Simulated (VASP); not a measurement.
Write the native input for VASP 6.6.1 that does the following.

| Property | Result |
| --- | --- |
| Task | single point |
| Functional | PBE |
| Potentials or basis | VASP PAW PBE potentials, release 64 (Eu, Fe_pv, Mg_pv) |
| Cutoff | 520 eV |
| k mesh | 6 × 6 × 5 |
| Occupations | gaussian, width 0.02 eV |
| Spin | collinear spin, ferromagnetic start |
| Starting moments | [7.0, 3.0, 0.0, 0.0] μB |
| Further INCAR settings | ALGO = Fast; EDIFF = 1e-06; NBANDS = 36 |

The structure of EuMg2Fe lies in POSCAR:

```
EuMg2Fe
1.0
    4.8417656924      0.0000000000      0.0000000000
   -2.4208828462      4.1930920888      0.0000000000
    0.0000000000      0.0000000000      5.1378410000
Eu Fe Mg
1 1 2
Direct
    0.0000000000      0.0000000000      0.5000000000
    0.0000000000      0.0000000000      0.0000000000
    0.3333333333      0.6666666667      0.0215600000
    0.6666666667      0.3333333333      0.9784400000
```

The cell comes from a database or a generator and needn't be the stable form of this composition.

These files were run (other wordings do the same):

INCAR

```
SYSTEM = EuMg2Fe
PREC = Accurate
ENCUT = 520
EDIFF = 1E-6
ISMEAR = 0
SIGMA = 0.02
LREAL = .FALSE.
LASPH = .TRUE.
NELM = 150
ALGO = Fast
ISIF = 2
LWAVE = .FALSE.
LCHARG = .FALSE.
ISPIN = 2
MAGMOM = 7 3 0 0
LORBIT = 11
LMAXMIX = 6
GGA = PE
NBANDS = 36
```

KPOINTS

```
Automatic mesh
0
G
  6 6 5
  0 0 0
```

Potentials or basis: VASP PAW PBE potentials, release 64 (Eu, Fe_pv, Mg_pv).

Launch:

```console
$ cat potpaw_PBE.64/Eu/POTCAR potpaw_PBE.64/Fe_pv/POTCAR potpaw_PBE.64/Mg_pv/POTCAR > POTCAR
$ mpirun -np 1 vasp_std > vasp.out
```

Results of the run:

```
Pressure                                              : -2.2 GPa
Largest force                                         : 0.061 eV/Å
Band gap on the k mesh                                : none (metal or under the smearing width)
Net moment                                            : 7.95 μB per cell
Site moments                                          : Eu +6.51; Fe +1.07; Mg -0.01 μB
Valence electrons inside the program's atomic spheres : Eu 14.82; Fe 12.82; Mg 6.33
```

Caveat: spin-orbit coupling is left out, which moves the levels of the heavy elements; without U or exact exchange the f levels are misplaced, which can close gaps and shift moments and volumes.

It took 29 min on 1 thread of Intel(R) Xeon(R) Platinum 8259CL CPU @ 2.50GHz (Skylake/Cascade Lake), with other jobs on the host, peak memory 0.4 GiB.
